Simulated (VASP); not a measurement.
# CuSiO3 with PBEsol: from relaxation to properties

What structure and properties does PBEsol give CuSiO3, and how near are they to the measured ones? The steps: full relaxation (PBEsol), second relaxation, density, ELF and potential (PBEsol), bands along the symmetry lines (PBEsol), density of states (PBEsol), zone-centre phonons (PBEsol) and electric field gradients (PBEsol). The start is a computed cell from the Materials Project.

Program: VASP 6.6.1. Level of theory: PBEsol, no spin polarisation; plane waves and PAW (Si, Cu, O). Results are calculated unless marked as measured.

**What experiment says.**

“Vibrational spectra of copper polysilicate, CuSiO3” (2009, arxiv:0903.3901) quotes from earlier work for CuSiO3, orthorhombic, CuGeO3 type (powder from decomposed dioptase, earlier work): lattice constant a (a, Pmma standard setting) 8.7735 ± 0.0011 Å [multi-phase powder sample]; lattice constant b (b, Pmma standard setting (chain axis)) 2.8334 ± 0.0004 Å [multi-phase powder sample]; lattice constant c (c, Pmma standard setting) 4.6357 ± 0.0006 Å [multi-phase powder sample].

## Step 1: The starting structure

Before any relaxation, the start is as follows. Symmetry: Pmma, No. 51, orthorhombic system. Conventional cell: a = 8.958 Å, b = 2.860 Å, c = 4.918 Å, α = 90.00°, β = 90.00°, γ = 90.00°. Nearest to Si lie 4 O at 1.64 to 1.67 Å. Nearest to Cu lie 4 O at 1.93 Å. Nearest to O lie 1 Si at 1.64 Å and 2 Cu at 1.93 Å. Nearest to O lie 2 Si at 1.67 Å. Farther neighbours and most contacts between anions are not listed.

## Step 2: Full relaxation (PBEsol)

Properties are meant for the cell that this level of theory prefers, so cell and atoms are relaxed first (ISIF = 3) until forces and stress are small; EDIFFG sets the threshold. PBEsol restores the gradient expansion of exchange and is tuned for the cells of solids.

INCAR

```
SYSTEM = CuSiO3
PREC = Accurate
ENCUT = 520
EDIFF = 1E-06
NELM = 100
ISMEAR = 0
SIGMA = 0.05
LREAL = .FALSE.
ALGO = Normal
GGA = PS
NBANDS = 43
LASPH = .TRUE.
LORBIT = 11
LWAVE = .FALSE.
LCHARG = .FALSE.
KPAR = 8
IBRION = 2
NSW = 60
ISIF = 3
EDIFFG = -0.01
```

POSCAR

```
CuSiO3
1.0
    8.9581390000      0.0000000000      0.0000000000
    0.0000000000      2.8602530000      0.0000000000
    0.0000000000      0.0000000000      4.9182360000
Si Cu O
2 2 6
Direct
    0.7500000000      0.5000000000      0.8778590000
    0.2500000000      0.5000000000      0.1221410000
    0.5000000000      0.0000000000      0.5000000000
    0.0000000000      0.0000000000      0.5000000000
    0.5972540000      0.5000000000      0.6956570000
    0.4027460000      0.5000000000      0.3043430000
    0.9027460000      0.5000000000      0.6956570000
    0.0972540000      0.5000000000      0.3043430000
    0.2500000000      0.0000000000      0.9452320000
    0.7500000000      0.0000000000      0.0547680000
```

KPOINTS

```
Automatic mesh
0
Gamma
3 8 5
0 0 0
```

The projector-augmented-wave data sets are Si, Cu and O (PBE family, release 64).

Command:

```sh
$ mpirun -np 8 vasp_std
```

Log:

```text
[banner, memory and clock lines left out]
running    8 mpi-ranks, on    1 nodes
 distrk:  each k-point on    1 cores,    8 groups
 distr:  one band on    1 cores,    1 groups

 POSCAR found type information on POSCAR SiCuO
 POSCAR found :  3 types and      10 ions
|                                                                             |
|           W    W    AA    RRRRR   N    N  II  N    N   GGGG   !!!           |
|           W    W   A  A   R    R  NN   N  II  NN   N  G    G  !!!           |
|           W    W  A    A  R    R  N N  N  II  N N  N  G       !!!           |
|           W WW W  AAAAAA  RRRRR   N  N N  II  N  N N  G  GGG   !            |
|           WW  WW  A    A  R   R   N   NN  II  N   NN  G    G                |
|           W    W  A    A  R    R  N    N  II  N    N   GGGG   !!!           |
|                                                                             |
|     For optimal performance we recommend to set                             |
|       NCORE = 2 up to number-of-cores-per-socket                            |
|     NCORE specifies how many cores store one orbital (NPAR=cpu/NCORE).      |
|     This setting can greatly improve the performance of VASP for DFT.       |
|     The default, NCORE=1 might be grossly inefficient on modern             |
|     multi-core architectures or massively parallel machines. Do your        |
|     Unfortunately you need to use the default for GW and RPA                |
|     calculations (for HF NCORE is supported but not extensively tested      |
|     yet).                                                                   |
|                                                                             |

|                                                                             |
|               ----> ADVICE to this user running VASP <----                  |
|                                                                             |
|     You enforced a specific xc type in the INCAR file but a different       |
|     [... a line on the potential file left out ...]
|     I HOPE YOU KNOW WHAT YOU ARE DOING!                                     |
|                                                                             |

 LDA part: xc-table for (Slater+PW92), standard interpolation
 POSCAR, INCAR and KPOINTS ok, starting setup
 FFT: planning ... GRIDC
 FFT: planning ... GRID_SOFT
 FFT: planning ... GRID
 WAVECAR not read
 entering main loop
       N       E                     dE             d eps       ncg     rms          rms(c)
DAV:   1     0.810011435170E+03    0.81001E+03   -0.30206E+04  2588   0.180E+03
DAV:   2     0.562637050553E+02   -0.75375E+03   -0.68507E+03  2887   0.462E+02
DAV:   3    -0.740257536067E+02   -0.13029E+03   -0.12599E+03  3275   0.213E+02
DAV:   4    -0.820884673905E+02   -0.80627E+01   -0.79479E+01  3904   0.559E+01
DAV:   5    -0.822762522041E+02   -0.18778E+00   -0.18704E+00  3512   0.790E+00    0.263E+01
DAV:   6    -0.736999470476E+02    0.85763E+01   -0.93946E+01  3864   0.126E+02    0.168E+01
DAV:   7    -0.693457249943E+02    0.43542E+01   -0.19177E+01  3361   0.144E+02    0.665E+00
DAV:   8    -0.695749019217E+02   -0.22918E+00   -0.43316E+00  3992   0.139E+01    0.251E+00
DAV:   9    -0.695455136509E+02    0.29388E-01   -0.19053E-01  4197   0.431E+00    0.806E-01
DAV:  10    -0.695459471651E+02   -0.43351E-03   -0.16603E-02  3728   0.118E+00    0.266E-01
DAV:  11    -0.695470082815E+02   -0.10611E-02   -0.48288E-03  3896   0.485E-01    0.130E-01
DAV:  12    -0.695469251646E+02    0.83117E-04   -0.66873E-04  4184   0.221E-01    0.633E-02
DAV:  13    -0.695470235780E+02   -0.98413E-04   -0.33106E-04  3608   0.115E-01    0.247E-02
DAV:  14    -0.695470167765E+02    0.68015E-05   -0.31762E-05  3960   0.504E-02    0.690E-03
DAV:  15    -0.695470185247E+02   -0.17482E-05   -0.93764E-06  3184   0.224E-02    0.208E-03
DAV:  16    -0.695470190836E+02   -0.55891E-06   -0.11201E-06  2184   0.698E-03
   1 F= -.69547019E+02 E0= -.69543451E+02  d E =-.695470E+02
 curvature:   0.00 expect dE= 0.000E+00 dE for cont linesearch  0.000E+00
 trial: gam= 0.00000 g(F)=  0.103E+00 g(S)=  0.578E-01 ort = 0.000E+00 (trialstep = 0.100E+01)
 search vector abs. value=  0.161E+00
 bond charge predicted
       N       E                     dE             d eps       ncg     rms          rms(c)
DAV:   1    -0.699753508328E+02   -0.42833E+00   -0.35441E+01  3471   0.480E+01    0.570E+00
DAV:   2    -0.696195118098E+02    0.35584E+00   -0.33489E+00  3671   0.282E+01    0.155E+00
DAV:   3    -0.695509362910E+02    0.68576E-01   -0.42427E-01  3922   0.196E+01    0.143E+00
DAV:   4    -0.695264443631E+02    0.24492E-01   -0.77173E-02  3872   0.529E+00    0.557E-01
DAV:   5    -0.695216477404E+02    0.47966E-02   -0.21527E-02  4112   0.164E+00    0.210E-01
DAV:   6    -0.695210198550E+02    0.62789E-03   -0.25688E-03  4008   0.405E-01    0.102E-01
DAV:   7    -0.695209776970E+02    0.42158E-04   -0.11047E-03  3472   0.190E-01    0.630E-02
DAV:   8    -0.695209325208E+02    0.45176E-04   -0.11255E-04  4384   0.130E-01    0.254E-02
DAV:   9    -0.695209322005E+02    0.32025E-06   -0.74028E-05  4064   0.689E-02    0.921E-03
DAV:  10    -0.695209319276E+02    0.27290E-06   -0.41635E-06  2976   0.179E-02
   2 F= -.69520932E+02 E0= -.69517571E+02  d E =0.260872E-01
[... from here on, the cycles between the ionic steps are left out ...]
   3 F= -.69582383E+02 E0= -.69578945E+02  d E =-.353641E-01
   4 F= -.69599970E+02 E0= -.69596726E+02  d E =-.175868E-01
   5 F= -.69600330E+02 E0= -.69597062E+02  d E =-.179464E-01
   6 F= -.69605061E+02 E0= -.69602603E+02  d E =-.473127E-02
   7 F= -.69605342E+02 E0= -.69602745E+02  d E =-.501259E-02
   8 F= -.69606652E+02 E0= -.69604230E+02  d E =-.131032E-02
   9 F= -.69606653E+02 E0= -.69604226E+02  d E =-.131064E-02
  10 F= -.69606871E+02 E0= -.69604453E+02  d E =-.218430E-03
  11 F= -.69606946E+02 E0= -.69604537E+02  d E =-.293161E-03
  12 F= -.69607016E+02 E0= -.69604609E+02  d E =-.700106E-04
  13 F= -.69607216E+02 E0= -.69604813E+02  d E =-.270243E-03
  14 F= -.69607573E+02 E0= -.69605178E+02  d E =-.627500E-03
  15 F= -.69608117E+02 E0= -.69605739E+02  d E =-.117117E-02
  16 F= -.69608508E+02 E0= -.69606162E+02  d E =-.156176E-02
  17 F= -.69608985E+02 E0= -.69606680E+02  d E =-.477671E-03
  18 F= -.69609320E+02 E0= -.69607088E+02  d E =-.812752E-03
  19 F= -.69610009E+02 E0= -.69607754E+02  d E =-.688333E-03
  20 F= -.69611376E+02 E0= -.69609052E+02  d E =-.205534E-02
  21 F= -.69610906E+02 E0= -.69608428E+02  d E =-.158595E-02
  22 F= -.69611700E+02 E0= -.69609321E+02  d E =-.237920E-02
  23 F= -.69612197E+02 E0= -.69609730E+02  d E =-.497318E-03
  24 F= -.69612208E+02 E0= -.69609757E+02  d E =-.508065E-03
 curvature:  -2.28 expect dE=-0.132E-02 dE for cont linesearch -0.532E-06
 trial: gam= 0.26842 g(F)=  0.560E-03 g(S)=  0.199E-04 ort = 0.675E-04 (trialstep = 0.570E+00)
 search vector abs. value=  0.202E-02
 bond charge predicted
       N       E                     dE             d eps       ncg     rms          rms(c)
DAV:   1    -0.696128549128E+02   -0.64690E-03   -0.15966E-01  2885   0.255E+00    0.222E-01
DAV:   2    -0.696125526034E+02    0.30231E-03   -0.74348E-03  3695   0.119E+00    0.760E-02
DAV:   3    -0.696124484610E+02    0.10414E-03   -0.66760E-04  3933   0.680E-01    0.550E-02
DAV:   4    -0.696124076308E+02    0.40830E-04   -0.13470E-04  4000   0.253E-01    0.194E-02
DAV:   5    -0.696124022786E+02    0.53522E-05   -0.30052E-05  3949   0.357E-02    0.709E-03
DAV:   6    -0.696124018374E+02    0.44119E-06   -0.21515E-06  2166   0.115E-02
  25 F= -.69612402E+02 E0= -.69609887E+02  d E =-.194129E-03
 trial-energy change:   -0.000194  1 .order   -0.000194   -0.000341   -0.000048
 step:   0.6624(harm=  0.6624)  dis= 0.00413  next Energy=   -69.612406 (dE=-0.198E-03)
 reached required accuracy - stopping structural energy minimisation
```

Elapsed: 4.7 min, on 8 MPI ranks of AMD EPYC 9R45, shared host; peak memory 2.9 GiB; 38 min of CPU time.

Lines that name or quote the potential files are left out of all logs, and their timing lines are given in words.

OUTCAR, selected parts (step 2):

```text
ion  position               nearest neighbor table
   1  0.750  0.500  0.878-   5 1.64   7 1.64  10 1.67  10 1.67
   2  0.250  0.500  0.122-   6 1.64   8 1.64   9 1.67   9 1.67
   3  0.500  0.000  0.500-   5 1.93   6 1.93   5 1.93   6 1.93
   4  0.000  0.000  0.500-   7 1.93   8 1.93   7 1.93   8 1.93
   5  0.597  0.500  0.696-   1 1.64   3 1.93   3 1.93
   6  0.403  0.500  0.304-   2 1.64   3 1.93   3 1.93
   7  0.903  0.500  0.696-   1 1.64   4 1.93   4 1.93
   8  0.097  0.500  0.304-   2 1.64   4 1.93   4 1.93
   9  0.250  0.000  0.945-   2 1.67   2 1.67
  10  0.750  0.000  0.055-   1 1.67   1 1.67

  LATTYP: Found a simple orthorhombic cell.
 ALAT       =     2.8602530000
 B/A-ratio  =     1.7195108265
 C/A-ratio  =     3.1319393774

 Subroutine GETGRP returns: Found  8 space group operations
 (whereof  4 operations were pure point group operations)

The static configuration has the point symmetry C_2h.
 The point group associated with its full space group is D_2h.

 Found     30 irreducible k-points:

   k-points           NKPTS =     30   k-points in BZ     NKDIM =     30   number of bands    NBANDS=     43

   dimension x,y,z NGX =    70 NGY =   24 NGZ =   40
   dimension x,y,z NGXF=   140 NGYF=   48 NGZF=   80

   ENCUT  =  520.0 eV  38.22 Ry    6.18 a.u.  16.66  5.32  9.14*2*pi/ulx,y,z

   NELECT =      66.0000    total number of electrons

 k-points in reciprocal lattice and weights: Automatic mesh
   0.00000000  0.00000000  0.00000000       0.008
   0.33333333  0.00000000  0.00000000       0.017
   0.00000000  0.12500000  0.00000000       0.017
   0.33333333  0.12500000  0.00000000       0.033
   0.00000000  0.25000000  0.00000000       0.017
   0.33333333  0.25000000  0.00000000       0.033
   0.00000000  0.37500000  0.00000000       0.017
   0.33333333  0.37500000  0.00000000       0.033
   0.00000000  0.50000000  0.00000000       0.008
[...]
0.00000000  0.50000000  0.40000000       0.017
   0.33333333  0.50000000  0.40000000       0.033

 average (electrostatic) potential at core
       1 -85.8377       2 -85.8377       3 -66.8576       4 -66.8576       5 -71.6928
       6 -71.6928       7 -71.6928       8 -71.6928       9 -72.1859      10 -72.1859

 E-fermi :   3.8597

 k-point     1 :       0.0000    0.0000    0.0000
  band No.  band energies     occupation
    ...
     28       1.9301      2.00000
     29       2.1721      2.00000
     30       2.2229      2.00000
     31       2.5366      2.00000
     32       2.9952      2.00000
     33       4.2566      0.00000
     34       4.4764      0.00000
     35       6.2970      0.00000
     36       7.7079      0.00000
     37       9.4409      0.00000
    ...

 k-point     2 :       0.3333    0.0000    0.0000
  band No.  band energies     occupation
    ...
     28       1.9295      2.00000
     29       2.1962      2.00000
     30       2.2236      2.00000
     31       2.6461      2.00000
     32       2.8734      2.00000
     33       4.3121      0.00000
     34       4.4220      0.00000
     35       6.6685      0.00000
     36       7.4153      0.00000
     37       8.9606      0.00000
    ...

 k-point     3 :       0.0000    0.1250    0.0000
  band No.  band energies     occupation
    ...
     28       2.1653      2.00000
     29       2.2031      2.00000
     30       2.2035      2.00000
     31       2.4800      2.00000
     32       2.8898      2.00000
     33       3.9493      0.01129
     34       4.2718      0.00000
     35       6.9587      0.00000
     36       8.2864      0.00000
     37       9.7205      0.00000
    ...

  Total        0.0402666     -0.0295300      0.0211304      0.0000000      0.0000000      0.0000000
  in kB        0.5372731     -0.3940155      0.2819410      0.0000000      0.0000000      0.0000000
  external PRESSURE =       0.1417329 kB  Pullay stress =       0.0000000 kB

  energy-cutoff  :      520.00
  volume of cell :      120.08
      direct lattice vectors                 reciprocal lattice vectors
     8.913959171  0.000000000  0.000000000     0.112183597  0.000000000  0.000000000
     0.000000000  2.868864479  0.000000000     0.000000000  0.348569968  0.000000000
    -0.000000000  0.000000000  4.695473161    -0.000000000  0.000000000  0.212971082

 POSITION                                       TOTAL-FORCE (eV/Angst)
 -----------------------------------------------------------------------------------
      6.68547      1.43443      4.16507        -0.000000      0.000000     -0.001500
      2.22849      1.43443      0.53040        -0.000000      0.000000      0.001500
      4.45698      0.00000      2.34774        -0.000000      0.000000     -0.000000
      0.00000      0.00000      2.34774        -0.000000      0.000000     -0.000000
      5.31966      1.43443      3.25713        -0.000832      0.000000      0.006101
      3.59430      1.43443      1.43834         0.000832     -0.000000     -0.006101
      8.05128      1.43443      3.25713         0.000832      0.000000      0.006101
      0.86268      1.43443      1.43834        -0.000832      0.000000     -0.006101
      2.22849      0.00000      4.37161        -0.000000      0.000000     -0.006492
      6.68547      0.00000      0.32387        -0.000000      0.000000      0.006492
 -----------------------------------------------------------------------------------
    total drift:                                0.000000      0.000000      0.000000

  FREE ENERGIE OF THE ION-ELECTRON SYSTEM (eV)
  ---------------------------------------------------
  free  energy   TOTEN  =       -69.6124018374 eV

  energy  without entropy=      -69.6073731090  energy(sigma->0) =      -69.60988747

 reached required accuracy - stopping structural energy minimisation

 total charge
# of ion       s       p       d       tot
------------------------------------------
    1        0.659   0.968   0.000   1.627
    2        0.659   0.968   0.000   1.627
    3        0.381   0.418   9.144   9.943
    4        0.381   0.418   9.144   9.943
    5        1.554   3.537   0.000   5.091
    6        1.554   3.537   0.000   5.091
    7        1.554   3.537   0.000   5.091
    8        1.554   3.537   0.000   5.091
    9        1.549   3.599   0.000   5.148
   10        1.549   3.599   0.000   5.148
--------------------------------------------------
tot         11.396  24.117  18.289  53.801

[... 3 further parts left out ...]
```

CONTCAR:

```
CuSiO3
   1.00000000000000
     8.9139591707344774    0.0000000000000000    0.0000000000000000
     0.0000000000000000    2.8688644791869633    0.0000000000000000
    -0.0000000000000000    0.0000000000000000    4.6954731613558334
  Si              Cu              O
     2     2     6
Direct
     0.7500000000000000    0.5000000000000000    0.8870391529589866
     0.2500000000000000    0.5000000000000000    0.1129608470410133
     0.5000000000000000    0.0000000000000000    0.5000000000000000
     0.0000000000000000    0.0000000000000000    0.5000000000000000
     0.5967789841814284    0.5000000000000000    0.6936744412029280
     0.4032210158185716    0.5000000000000000    0.3063255587970719
     0.9032210158185716    0.5000000000000000    0.6936744412029280
     0.0967789841814284    0.5000000000000000    0.3063255587970719
     0.2500000000000000    0.0000000000000000    0.9310257323740602
     0.7500000000000000    0.0000000000000000    0.0689742676259399
```

This run has no spin polarisation, although Cu can carry a moment. The k-mesh is coarse for a metal. The PAW data sets were made with PBE, which is usual practice but a small mismatch for other functionals. Oxides and halides of Cu are often magnetic insulators, and a metal at this level, without U or exact exchange, may be an artefact. The run keeps the 8 symmetry operations of its start, so it cannot find a distortion of lower symmetry.

(Part 1 of 6 ends here.)

[Lines on the potential files, build, host, timing and source positions are cut from VASP's logs without a mark.]

[Logs are printed without paths, hosts, clocks, repeated set-up lines and the standing remarks that a program may print on its own settings, such as how far it seeks lower states.]

[Hosts, paths, dates, database ids (printed as entryN), source tags and the programs' standing remarks are cut or masked in the printed files.]

[A measured line is paired with the nearest computed mode of its activity, which favours agreement.]

[In band tables of VASP the shares of atoms and orbitals are scaled to a sum of 1 inside the atoms' spheres.]
